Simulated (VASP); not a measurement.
The system is Te2Au.

```
Te Au
1.0
     3.59735   -2.20730    0.00000
     3.59735    2.20730    0.00000
    -0.00336    0.00000    5.07030
Te Au
2 1
Direct
  0.68935 0.68935 0.28833
  0.31065 0.31065 0.71167
  0.00000 0.00000 0.00000
```

| Item | Value |
| --- | --- |
| Program | VASP 6.6.1 |
| Task | relaxation of cell and atoms |
| Functional | PBEsol |
| Potentials or basis | VASP PAW PBE potentials, release 64 (Te, Au) |
| Cutoff | 600 eV |
| k mesh | 10 × 10 × 8 |
| Occupations | methfessel-paxton, width 0.1 eV |
| Spin | no spin polarisation |

At the start: pressure -2.5 GPa; volume 26.84 Å³/atom.

Question: Where does the relaxation end?

Answer: Over 18 steps the energy falls by 31.5 meV/atom and the volume is 25.31 Å³/atom (-5.7 %); space group P-3m1 (No. 164, to 0.05 Å).

Step by step:
| step | energy change (eV) | largest force (eV/Å) | pressure (GPa) | volume (Å³) |
| --- | --- | --- | --- | --- |
| 1 | 0.0000 | 0.1215 | -2.52 | 80.52 |
| 2 | -0.0464 | 0.2796 | 1.75 | 75.67 |
| 3 | -0.0499 | 0.2447 | 0.76 | 76.62 |
| 4 | -0.0603 | 0.1694 | -0.16 | 77.04 |
| 5 | -0.0604 | 0.1709 | -0.23 | 77.08 |
| 6 | -0.0690 | 0.1653 | -0.14 | 76.87 |
| 7 | -0.0816 | 0.1388 | 0.32 | 76.19 |
| 8 | -0.0835 | 0.0557 | -0.68 | 76.90 |
| 9 | -0.0838 | 0.0737 | -0.45 | 76.71 |
| 10 | -0.0871 | 0.0641 | -0.17 | 76.31 |
| 11 | -0.0886 | 0.0979 | 0.27 | 75.71 |
| 12 | -0.0906 | 0.1256 | 0.19 | 75.69 |
| 13 | -0.0914 | 0.1550 | 0.13 | 75.65 |
| 14 | -0.0930 | 0.1085 | 0.01 | 75.82 |
| 15 | -0.0941 | 0.0285 | -0.20 | 76.12 |
| 16 | -0.0943 | 0.0222 | 0.16 | 75.83 |
| 17 | -0.0944 | 0.0104 | 0.04 | 75.93 |
| 18 | -0.0944 | 0.0100 | 0.03 | 75.94 |

Final structure:
```
Te Au
1.0
     3.59846   -2.07768   -0.00276
     3.59846    2.07768   -0.00276
    -0.00703    0.00000    5.07841
Te Au
2 1
Direct
  0.66889 0.66889 0.28920
  0.33111 0.33111 0.71080
  0.00000 0.00000 0.00000
```

Caveat: the PAW data sets were made with another functional, which shifts forces and pressure a little.

Time and hardware: the PBEsol cell relaxation behind this (3 atoms in its input) needed 14 min on 2 MPI ranks of Intel Xeon Platinum 8488C (Sapphire Rapids). Command: `mpirun -np 2 vasp_std > vasp.out`. The host was shared with other jobs, which can slow a run.
